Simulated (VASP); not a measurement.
# RbBH4 (F-43m) in VASP: single point with PBEsol

Aim: the single point of RbBH4 with PBEsol.

All numbers are computed with VASP 6.6.1; they aren't measurements. Logs are shortened: lines on timing, memory, paths and dates and some standing lists are left out, and cuts for length are marked.

**1. The cell of the first run**

The structure is cubic, space group F-43m (No. 216). Conventional cell: a = 6.854 Å, b = 6.854 Å, c = 6.854 Å, α = 90.00°, β = 90.00°, γ = 90.00°. Rb (site symmetry -43m) has 12 H at 2.90 Å and 6 B at 3.43 Å within 3.8 Å. B (site symmetry -43m) has 4 H at 1.23 Å within 1.7 Å. Within 1.7 Å of H (site symmetry 3m) lie 1 B at 1.23 Å.

**2. Single point, PBEsol**

Input file INCAR:

```
PREC = Accurate
ENCUT = 500
EDIFF = 1E-6
ISMEAR = 0
SIGMA = 0.02
LREAL = False
LASPH = True
NELM = 120
ALGO = Normal
ISIF = 2
LWAVE = False
LCHARG = False
GGA = PS
ISYM = 0
NBANDS = 17
GGA_COMPAT = False
```

Input file KPOINTS:

```
regular mesh
0
Gamma
  6 6 6
```

Input file POSCAR:

```
RbBH4
1.0
    0.0000000000      3.4271015299      3.4271015299
    3.4271015299      0.0000000000      3.4271015299
    3.4271015299      3.4271015299      0.0000000000
Rb B H
1 1 4
Direct
    0.0000000000      0.0000000000      0.0000000000
    0.5000000000      0.5000000000      0.5000000000
    0.6039522438      0.6039522438      0.6039522438
    0.1881432687      0.6039522438      0.6039522438
    0.6039522438      0.6039522438      0.1881432687
    0.6039522438      0.1881432687      0.6039522438
```

Potentials or basis: VASP PAW PBE potentials, release 64 (Rb_sv, B, H).

On the command line:

```sh
$ cat potpaw_PBE.64/Rb_sv/POTCAR potpaw_PBE.64/B/POTCAR potpaw_PBE.64/H/POTCAR > POTCAR
$ mpirun -np 1 vasp_std > vasp.out
```

OUTCAR:

```text
PREC = Accurate
   ENCUT = 500
   EDIFF = 1E-6
   ISMEAR = 0
   LREAL = False
   LASPH = True
   NELM = 120
   ISIF = 2
   GGA = PS
   ISYM = 0

 ion  position               nearest neighbor table
   1  0.000  0.000  0.000-   4 2.90   5 2.90   6 2.90   3 2.90   3 2.90   3 2.90   6 2.90   4 2.90
                             6 2.90   5 2.90   4 2.90   5 2.90   2 3.43   2 3.43   2 3.43   2 3.43
   2  0.500  0.500  0.500-   4 1.23   5 1.23   6 1.23   3 1.23   1 3.43   1 3.43   1 3.43   1 3.43
                             1 3.43   1 3.43
   3  0.604  0.604  0.604-   2 1.23   1 2.90   1 2.90   1 2.90
   4  0.188  0.604  0.604-   2 1.23   1 2.90   1 2.90   1 2.90
   5  0.604  0.604  0.188-   2 1.23   1 2.90   1 2.90   1 2.90
   6  0.604  0.188  0.604-   2 1.23   1 2.90   1 2.90   1 2.90

IMPORTANT INFORMATION: All symmetrisations will be switched off!
NOSYMM: (Re-)initialisation of all symmetry stuff for point group C_1.

----------------------------------------------------------------------------------------

                                     Primitive cell

  volume of cell :      80.5028

  direct lattice vectors                    reciprocal lattice vectors
     0.000000000  3.427101530  3.427101530    -0.145895882  0.145895882  0.145895882
     3.427101530  0.000000000  3.427101530     0.145895882 -0.145895882  0.145895882
     3.427101530  3.427101530  0.000000000     0.145895882  0.145895882 -0.145895882

  length of vectors
     4.846653463  4.846653463  4.846653463     0.252699080  0.252699080  0.252699080

  position of ions in fractional coordinates (direct lattice)
     0.000000000  0.000000000  0.000000000
     0.500000000  0.500000000  0.500000000
     0.603952244  0.603952244  0.603952244
     0.188143269  0.603952244  0.603952244
     0.603952244  0.603952244  0.188143269
     0.603952244  0.188143269  0.603952244

  ion indices of the primitive-cell ions
   primitive index   ion index
                 1           1
                 2           2
                 3           3
                 4           4
                 5           5
                 6           6

----------------------------------------------------------------------------------------

 KPOINTS: regular mesh

Automatic generation of k-mesh.
 Grid dimensions read from file:
 generate k-points for:    6    6    6

 Generating k-lattice:
[... 63 lines left out ...]
   LREAL  =      F    real-space projection
   EDIFFG = 0.1E-04   stopping-criterion for IOM
   NSW    =      0    number of steps for IOM
   IBRION =     -1    ionic relax: 0-MD 1-quasi-New 2-CG
   NFREE  =      0    steps in history (QN), initial steepest desc. (CG)
   ISIF   =      2    stress and relaxation
   ISYM   =      0    0-nonsym 1-usesym 2-fastsym
   POTIM  = 0.5000    time-step for ionic-motion
   TEBEG  =    0.0;   TEEND  =   0.0 temperature during run
   PSTRESS=    0.0 pullay stress
   NELECT =      16.0000    total number of electrons
   NUPDOWN=      -1.0000    fix difference up-down
   EMIN   =  10.00;   EMAX   =-10.00  energy-range for DOS
   EFERMI =   0.00;   METHOD = LEGACY
   ISMEAR =     0;   SIGMA  =   0.02  broadening in eV -4-tet -1-fermi 0-gaus
   EFERMI_NEDOS =   21; number of points for ismear=-14 and -15
   IALGO  =     38    algorithm
   IMIX   =      4    mixing-type and parameters
     AMIX     =   0.40;   BMIX     =  1.00
     AMIX_MAG =   1.60;   BMIX_MAG =  1.00
  volume/ion in A,a.u.               =      13.42        90.54
  Fermi-wavevector in a.u.,A,eV,Ry     =   0.955384  1.805414 12.418828  0.912758
  Thomas-Fermi vector in A             =   2.084216
   LORBIT       =      0    0 simple, 1 ext, 2 COOP (PROOUT), +10 PAW based schemes
   GGA     = PS    functional components
   LHFCALC =     F    Hartree Fock is set to
   AEXX    =    0.0000 exact exchange contribution
   IVDW    =     0    specifies the selected vdW correction
   LEPSILON=     F    determine dielectric tensor
   LRPA    =     F    only Hartree local field effects (RPA)
 non-spin polarized calculation
 Gauss-broadening in eV      SIGMA  =   0.02
  energy-cutoff  :      500.00
  volume of cell :       80.50
 maximum number of plane-waves:      2085
   NGX = 17   NGY = 17   NGZ = 17

 number of electron      15.9999998 magnetization

 Free energy of the ion-electron system (eV)
  ---------------------------------------------------
  ext. energy  EPLUGINS =         0.00000000
  ---------------------------------------------------
  free energy    TOTEN  =       -23.48183835 eV

  energy without entropy =      -23.48183835  energy(sigma->0) =      -23.48183835

 E-fermi :  -3.1813     XC(G=0):  -7.5164

 val. band max:       -3.3353298578   @ k =   0.0000   0.0000   0.0000
 cond. band min:       2.5010800112   @ k =   0.5000   0.0000   0.5000
 fundamental gap:      5.8364098689
 Fermi energy:        -3.1813465058

 k-point     1 :       0.0000    0.0000    0.0000
  band No.  band energies     occupation
      1     -26.9153      2.00000
      2     -11.0033      2.00000
      3     -11.0033      2.00000
      4     -11.0033      2.00000
      5      -9.0768      2.00000
      6      -3.3353      2.00000
[... 457 lines left out ...]
      4     -11.0353      2.00000
      5      -8.5750      2.00000
      6      -4.1088      2.00000
[... 9 lines left out ...]
     16       8.9294      0.00000
     17       9.7570      0.00000

 [... further k-points ...]

------------------------ aborting loop because EDIFF is reached ----------------------------------------

  FORCE on cell =-STRESS in cart. coord.  units (eV):
  Direction    XX          YY          ZZ          XY          YZ          ZX
  --------------------------------------------------------------------------------------
  -------------------------------------------------------------------------------------
  Total       -0.0217575     -0.0217535     -0.0217610      0.0000026      0.0000029      0.0000018
  in kB       -0.4330214     -0.4329419     -0.4330898      0.0000525      0.0000573      0.0000361
  external PRESSURE =      -0.4330177 kB  Pullay stress =       0.0000000 kB

 VOLUME and BASIS-vectors are now :
 -----------------------------------------------------------------------------
  energy-cutoff  :      500.00
  volume of cell :       80.50
      direct lattice vectors                 reciprocal lattice vectors
     0.000000000  3.427101530  3.427101530    -0.145895882  0.145895882  0.145895882
     3.427101530  0.000000000  3.427101530     0.145895882 -0.145895882  0.145895882
     3.427101530  3.427101530  0.000000000     0.145895882  0.145895882 -0.145895882

 POSITION                                       TOTAL-FORCE (eV/Angst)
 -----------------------------------------------------------------------------------
      0.00000      0.00000      0.00000        -0.000002     -0.000002      0.000002
      3.42710      3.42710      3.42710        -0.000001     -0.000000     -0.000002
      4.13961      4.13961      4.13961         0.012843      0.012843      0.012842
      4.13961      2.71459      2.71459         0.012843     -0.012841     -0.012842
      2.71459      2.71459      4.13961        -0.012842     -0.012842      0.012843
      2.71459      4.13961      2.71459        -0.012841      0.012842     -0.012843
 -----------------------------------------------------------------------------------
    total drift:                               -0.000001     -0.000002      0.000004

  FREE ENERGIE OF THE ION-ELECTRON SYSTEM (eV)
  ---------------------------------------------------
  free  energy   TOTEN  =       -23.4818383520 eV

  energy  without entropy=      -23.4818383520  energy(sigma->0) =      -23.48183835
```

OSZICAR:

```text
N       E                     dE             d eps       ncg     rms          rms(c)
DAV:   1     0.410975707717E+02    0.41098E+02   -0.63943E+03  3808   0.782E+02
DAV:   2    -0.230366278261E+02   -0.64134E+02   -0.59633E+02  5054   0.145E+02
DAV:   3    -0.267192331930E+02   -0.36826E+01   -0.36676E+01  5464   0.323E+01
DAV:   4    -0.268281778965E+02   -0.10894E+00   -0.10892E+00  5431   0.468E+00
DAV:   5    -0.268293766763E+02   -0.11988E-02   -0.11987E-02  5469   0.459E-01    0.773E+00
DAV:   6    -0.240389430047E+02    0.27904E+01   -0.18460E+00  5325   0.889E+00    0.412E+00
DAV:   7    -0.235049114432E+02    0.53403E+00   -0.17226E+00  5235   0.701E+00    0.176E+00
DAV:   8    -0.234951434725E+02    0.97680E-02   -0.36862E-01  4005   0.295E+00    0.567E-01
DAV:   9    -0.234779201271E+02    0.17223E-01   -0.35615E-02  5538   0.911E-01    0.290E-01
DAV:  10    -0.234811047297E+02   -0.31846E-02   -0.86410E-03  3919   0.412E-01    0.950E-02
DAV:  11    -0.234816996189E+02   -0.59489E-03   -0.15004E-03  4097   0.197E-01    0.417E-02
DAV:  12    -0.234818250131E+02   -0.12539E-03   -0.22539E-04  4160   0.812E-02    0.219E-02
DAV:  13    -0.234818375757E+02   -0.12563E-04   -0.30424E-05  4117   0.330E-02    0.488E-03
DAV:  14    -0.234818388576E+02   -0.12819E-05   -0.32141E-06  5243   0.107E-02    0.375E-03
DAV:  15    -0.234818383520E+02    0.50561E-06   -0.21673E-06  4193   0.776E-03
   1 F= -.23481838E+02 E0= -.23481838E+02  d E =-.282553E-29
```

Run time: 2.3 min. Hardware: 1 thread of Intel Xeon (Emerald Rapids), shared host; peak memory 0.3 GiB.

What came out:

| Property | Result |
| --- | --- |
| Free energy | -23.4818 eV |
| Pressure | 0.0 GPa |
| Largest force | 0.022 eV/Å |
| Band gap on the k mesh | 5.84 eV (least direct gap 5.94 eV) |

Forces on the atoms (eV/Å):
```
Rb   0.000  0.000  0.000
B    0.000  0.000  0.000
H    0.013  0.013  0.013
H    0.013 -0.013 -0.013
H   -0.013 -0.013  0.013
H   -0.013  0.013 -0.013
```

Caveat: the PAW data sets were made with another functional, which shifts forces and pressure a little.
